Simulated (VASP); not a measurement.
# AlIr (Pm-3m) in VASP: single point with PBEsol

Aim: the single point of AlIr with PBEsol.

Program: VASP 6.6.1. These are calculated values, not measurements. Logs are shortened: lines on timing, memory, paths and dates and some standing lists are left out, and cuts for length are marked.

## 1. Starting point

Symmetry: Pm-3m, No. 221, cubic system. The conventional cell has a = 2.995 Å, b = 2.995 Å, c = 2.995 Å, α = 90.00°, β = 90.00°, γ = 90.00°. Around Al (site symmetry m-3m) lie 8 Ir at 2.59 Å. Ir (site symmetry m-3m) has 8 Al at 2.59 Å as nearest neighbours.

The cell comes from a database or a generator and needn't be the stable form of this composition.

## 2. Single point, PBEsol

Input file INCAR:

```
SYSTEM = AlIr
PREC = Accurate
ENCUT = 520
EDIFF = 1E-7
ISMEAR = 0
SIGMA = 0.15
LREAL = .FALSE.
LASPH = .TRUE.
NELM = 60
ALGO = Fast
ISIF = 2
LWAVE = .FALSE.
LCHARG = .FALSE.
GGA = PS
NBANDS = 13
```

Input file KPOINTS:

```
regular mesh
0
G
  16 16 16
  0 0 0
```

Input file POSCAR:

```
AlIr
1.0
    2.9945548500      0.0000000000      0.0000000000
    0.0000000000      2.9945548500      0.0000000000
    0.0000000000      0.0000000000      2.9945548500
Al Ir
1 1
Direct
    0.0000000000      0.0000000000      0.0000000000
    0.5000000000      0.5000000000      0.5000000000
```

Potentials or basis: VASP PAW PBE potentials, release 64 (Al, Ir).

Command:

```console
> cat potpaw_PBE.64/Al/POTCAR potpaw_PBE.64/Ir/POTCAR > POTCAR
> mpirun -np 1 vasp_std > vasp.out
```

OUTCAR:

```text
SYSTEM = AlIr
   PREC = Accurate
   ENCUT = 520
   EDIFF = 1E-7
   ISMEAR = 0
   LREAL = .FALSE.
   LASPH = .TRUE.
   NELM = 60
   ISIF = 2
   GGA = PS

 ion  position               nearest neighbor table
   1  0.000  0.000  0.000-   2 2.59   2 2.59   2 2.59   2 2.59   2 2.59   2 2.59   2 2.59   2 2.59

   2  0.500  0.500  0.500-   1 2.59   1 2.59   1 2.59   1 2.59   1 2.59   1 2.59   1 2.59   1 2.59

  LATTYP: Found a simple cubic cell.
 ALAT       =     2.9945548500

  Lattice vectors:

 A1 = (   2.9945548500,   0.0000000000,   0.0000000000)
 A2 = (   0.0000000000,   2.9945548500,   0.0000000000)
 A3 = (   0.0000000000,   0.0000000000,   2.9945548500)

Analysis of symmetry for initial positions (statically):
=====================================================================
 Subroutine PRICEL returns:
 Original cell was already a primitive cell.

 Routine SETGRP: Setting up the symmetry group for a
 simple cubic supercell.

 Subroutine GETGRP returns: Found 48 space group operations
 (whereof 48 operations were pure point group operations)
 out of a pool of 48 trial point group operations.

The static configuration has the point symmetry O_h .

Analysis of symmetry for dynamics (positions and initial velocities):
=====================================================================
 Subroutine PRICEL returns:
 Original cell was already a primitive cell.

 Routine SETGRP: Setting up the symmetry group for a
 simple cubic supercell.

 Subroutine GETGRP returns: Found 48 space group operations
 (whereof 48 operations were pure point group operations)
 out of a pool of 48 trial point group operations.

The dynamic configuration has the point symmetry O_h .

 Subroutine INISYM returns: Found 48 space group operations
 (whereof 48 operations are pure point group operations),
 and found     1 'primitive' translations

----------------------------------------------------------------------------------------

                                     Primitive cell

  volume of cell :      26.8532

  direct lattice vectors                    reciprocal lattice vectors
     2.994554850  0.000000000  0.000000000     0.333939450  0.000000000  0.000000000
     0.000000000  2.994554850  0.000000000     0.000000000  0.333939450  0.000000000
     0.000000000  0.000000000  2.994554850     0.000000000  0.000000000  0.333939450

  length of vectors
     2.994554850  2.994554850  2.994554850     0.333939450  0.333939450  0.333939450

  position of ions in fractional coordinates (direct lattice)
     0.000000000  0.000000000  0.000000000
     0.500000000  0.500000000  0.500000000

  ion indices of the primitive-cell ions
   primitive index   ion index
                 1           1
                 2           2

----------------------------------------------------------------------------------------

 KPOINTS: regular mesh

Automatic generation of k-mesh.
 Grid dimensions read from file:
 generate k-points for:   16   16   16

 Generating k-lattice:

  Cartesian coordinates                     Fractional coordinates (reciprocal lattice)
     0.020871216  0.000000000  0.000000000     0.062500000  0.000000000  0.000000000
     0.000000000  0.020871216  0.000000000     0.000000000  0.062500000  0.000000000
     0.000000000  0.000000000  0.020871216     0.000000000  0.000000000  0.062500000

  Length of vectors
     0.020871216  0.020871216  0.020871216

  Shift w.r.t. Gamma in fractional coordinates (k-lattice)
     0.000000000  0.000000000  0.000000000

 Subroutine IBZKPT returns following result:
 ===========================================

 Found    165 irreducible k-points:

 Following reciprocal coordinates:
            Coordinates               Weight
  0.000000  0.000000  0.000000      1.000000
  0.062500  0.000000  0.000000      6.000000
  0.125000  0.000000  0.000000      6.000000
  0.187500  0.000000  0.000000      6.000000
  0.250000  0.000000  0.000000      6.000000
  0.312500  0.000000  0.000000      6.000000
[... 16 lines left out ...]
  0.437500  0.125000  0.000000     24.000000
  0.500000  0.125000  0.000000     12.000000
 [... further k-points ...]
   k-points           NKPTS =    165   k-points in BZ     NKDIM =    165   number of bands    NBANDS=     13
   number of dos      NEDOS =    301   number of ions     NIONS =      2
   total plane-waves  NPLWV =  13824
   dimension x,y,z NGX =    24 NGY =   24 NGZ =   24
   dimension x,y,z NGXF=    48 NGYF=   48 NGZF=   48
   ions per type =               1   1
   NGX,Y,Z   is equivalent  to a cutoff of  13.32, 13.32, 13.32 a.u.
   NGXF,Y,Z  is equivalent  to a cutoff of  26.65, 26.65, 26.65 a.u.
 SYSTEM =  AlIr
   PREC   = accura    normal or accurate (medium, high low for compatibility)
   ISTART =      0    job   : 0-new  1-cont  2-samecut
   ICHARG =      2    charge: 1-file 2-atom 10-const
   ISPIN  =      1    spin polarized calculation?
   LNONCOLLINEAR =      F non collinear calculations
   LSORBIT =      F    spin-orbit coupling
   LASPH  =      T    aspherical Exc in radial PAW
   ENCUT  =  520.0 eV  38.22 Ry    6.18 a.u.   5.57  5.57  5.57*2*pi/ulx,y,z
   NELM   =     60;   NELMIN=  2; NELMDL= -5     # of ELM steps
   EDIFF  = 0.1E-06   stopping-criterion for ELM
   LREAL  =      F    real-space projection
   EDIFFG = 0.1E-05   stopping-criterion for IOM
   NSW    =      0    number of steps for IOM
   IBRION =     -1    ionic relax: 0-MD 1-quasi-New 2-CG
   NFREE  =      0    steps in history (QN), initial steepest desc. (CG)
   ISIF   =      2    stress and relaxation
   ISYM   =      2    0-nonsym 1-usesym 2-fastsym
   POTIM  = 0.5000    time-step for ionic-motion
   TEBEG  =    0.0;   TEEND  =   0.0 temperature during run
   PSTRESS=    0.0 pullay stress
   NELECT =      12.0000    total number of electrons
   NUPDOWN=      -1.0000    fix difference up-down
   EMIN   =  10.00;   EMAX   =-10.00  energy-range for DOS
   EFERMI =   0.00;   METHOD = LEGACY
   ISMEAR =     0;   SIGMA  =   0.15  broadening in eV -4-tet -1-fermi 0-gaus
   EFERMI_NEDOS =   21; number of points for ismear=-14 and -15
   IALGO  =     68    algorithm
   IMIX   =      4    mixing-type and parameters
     AMIX     =   0.40;   BMIX     =  1.00
     AMIX_MAG =   1.60;   BMIX_MAG =  1.00
  volume/ion in A,a.u.               =      13.43        90.61
  Fermi-wavevector in a.u.,A,eV,Ry     =   1.251612  2.365203 21.313962  1.566532
  Thomas-Fermi vector in A             =   2.385551
   LORBIT       =      0    0 simple, 1 ext, 2 COOP (PROOUT), +10 PAW based schemes
   GGA     = PS    functional components
   LHFCALC =     F    Hartree Fock is set to
   AEXX    =    0.0000 exact exchange contribution
   IVDW    =     0    specifies the selected vdW correction
   LEPSILON=     F    determine dielectric tensor
   LRPA    =     F    only Hartree local field effects (RPA)
 non-spin polarized calculation
 RMM-DIIS sequential band-by-band and
 Gauss-broadening in eV      SIGMA  =   0.15
  energy-cutoff  :      520.00
  volume of cell :       26.85
 maximum number of plane-waves:       739
 NGX is ok and might be reduce to    24
   NGX = 11   NGY = 11   NGZ = 11

 number of electron      12.0000000 magnetization

 Free energy of the ion-electron system (eV)
  ---------------------------------------------------
  ext. energy  EPLUGINS =         0.00000000
  ---------------------------------------------------
  free energy    TOTEN  =       -15.80025160 eV

  energy without entropy =      -15.79536346  energy(sigma->0) =      -15.79780753

 E-fermi :  10.7544     XC(G=0): -12.7294

 val. band max:       10.7366699984   @ k =   0.4375   0.4375   0.0625
 cond. band min:      10.7574888632   @ k =   0.5000   0.3750   0.0000
 fundamental gap:      0.0208188648
 Fermi energy:        10.7544043184

 k-point     1 :       0.0000    0.0000    0.0000
  band No.  band energies     occupation
      1      -1.5502      2.00000
      2       4.8864      2.00000
      3       4.8864      2.00000
      4       8.9555      2.00000
      5       8.9555      2.00000
      6       8.9555      2.00000
      7      15.0122      0.00000
      8      15.0122      0.00000
      9      15.0122      0.00000
     10      20.6259      0.00000
     11      20.6259      0.00000
     12      22.2664      0.00000
     13      29.1479      0.00000

 k-point     2 :       0.0625    0.0000    0.0000
  band No.  band energies     occupation
      1      -1.4712      2.00000
      2       4.9126      2.00000
      3       4.9189      2.00000
      4       8.8503      2.00000
      5       8.8503      2.00000
      6       8.9658      2.00000
      7      14.6050      0.00000
      8      15.1752      0.00000
      9      15.1752      0.00000
     10      20.4207      0.00000
     11      20.8771      0.00000
     12      22.5858      0.00000
     13      28.9684      0.00000

 k-point     3 :       0.1250    0.0000    0.0000
  band No.  band energies     occupation
      1      -1.2370      2.00000
      2       4.9885      2.00000
      3       5.0005      2.00000
      4       8.5739      2.00000
      5       8.5739      2.00000
      6       8.9954      2.00000
      7      13.6865      0.00000
      8      15.6247      0.00000
      9      15.6247      0.00000
     10      19.8806      0.00000
     11      21.2338      0.00000
     12      23.6417      0.00000
     13      28.1535      0.00000

 k-point     4 :       0.1875    0.0000    0.0000
  band No.  band energies     occupation
      1      -0.8567      2.00000
      2       5.0796      2.00000
      3       5.1060      2.00000
      4       8.2093      2.00000
      5       8.2093      2.00000
      6       9.0402      2.00000
      7      12.6758      0.00000
      8      16.2766      0.00000
      9      16.2766      0.00000
     10      19.1616      0.00000
     11      21.4781      0.00000
     12      25.2351      0.00000
     13      27.0942      0.00000

 k-point     5 :       0.2500    0.0000    0.0000
  band No.  band energies     occupation
      1      -0.3447      2.00000
      2       5.0663      2.00000
      3       5.2512      2.00000
      4       7.8330      2.00000
      5       7.8330      2.00000
      6       9.0938      2.00000
      7      11.8208      0.00000
      8      17.0527      0.00000
      9      17.0527      0.00000
     10      18.4061      0.00000
     11      21.6832      0.00000
     12      25.9396      0.00000
     13      25.9397      0.00000
[... 257 lines left out ...]
 k-point    22 :       0.3750    0.1250    0.0000
  band No.  band energies     occupation
      1       1.2501      2.00000
      2       4.4049      2.00000
      3       5.7015      2.00000
      4       7.1230      2.00000
      5       7.2985      2.00000
      6       8.8681      2.00000
      7      11.1767      0.00007
      8      16.6501      0.00000
      9      17.9588      0.00000
     10      19.3396      0.00000
     11      22.2439      0.00000
     12      23.4514      0.00000
     13      23.7879      0.00000

 k-point    23 :       0.4375    0.1250    0.0000
  band No.  band energies     occupation
      1       1.9646      2.00000
      2       3.7742      2.00000
      3       5.8101      2.00000
      4       7.0599      2.00000
      5       7.1381      2.00000
      6       8.9033      2.00000
      7      11.0205      0.01210
      8      16.9165      0.00000
      9      17.9752      0.00000
     10      20.1788      0.00000
     11      21.2661      0.00000
     12      22.5078      0.00000
     13      24.1626      0.00000

 k-point    24 :       0.5000    0.1250    0.0000
  band No.  band energies     occupation
      1       2.4280      2.00000
      2       3.3330      2.00000
      3       5.8515      2.00000
      4       7.0334      2.00000
      5       7.0834      2.00000
      6       8.9158      2.00000
      7      10.9882      0.02753
      8      16.9376      0.00000
      9      18.1264      0.00000
     10      20.6865      0.00000
     11      20.8451      0.00000
     12      21.9669      0.00000
     13      24.3460      0.00000

 [... further k-points ...]
[... 5 lines left out ...]
  --------------------------------------------------------------------------------------
  -------------------------------------------------------------------------------------
  Total       -0.1624967     -0.1624967     -0.1624967     -0.0000000     -0.0000000      0.0000000
  in kB       -9.6952371     -9.6952371     -9.6952371     -0.0000000     -0.0000000      0.0000000
  external PRESSURE =      -9.6952371 kB  Pullay stress =       0.0000000 kB

 VOLUME and BASIS-vectors are now :
 -----------------------------------------------------------------------------
  energy-cutoff  :      520.00
  volume of cell :       26.85
      direct lattice vectors                 reciprocal lattice vectors
     2.994554850  0.000000000  0.000000000     0.333939450  0.000000000  0.000000000
     0.000000000  2.994554850  0.000000000     0.000000000  0.333939450  0.000000000
     0.000000000  0.000000000  2.994554850     0.000000000  0.000000000  0.333939450

 POSITION                                       TOTAL-FORCE (eV/Angst)
 -----------------------------------------------------------------------------------
      0.00000      0.00000      0.00000         0.000000      0.000000      0.000000
      1.49728      1.49728      1.49728         0.000000      0.000000      0.000000
 -----------------------------------------------------------------------------------
    total drift:                                0.000000     -0.000000     -0.000000

  FREE ENERGIE OF THE ION-ELECTRON SYSTEM (eV)
  ---------------------------------------------------
  free  energy   TOTEN  =       -15.8002516024 eV

  energy  without entropy=      -15.7953634643  energy(sigma->0) =      -15.79780753
```

It took 2.2 min on 1 thread of AMD EPYC 7R13, shared host; peak memory 0.16 GiB.

What came out:

| Quantity | Value |
| --- | --- |
| Free energy | -15.8003 eV |
| Pressure | -1.0 GPa |
| Band gap on the k mesh | none (metal or under the smearing width) |

Caveat: the PAW data sets were made with another functional, which shifts forces and pressure a little.
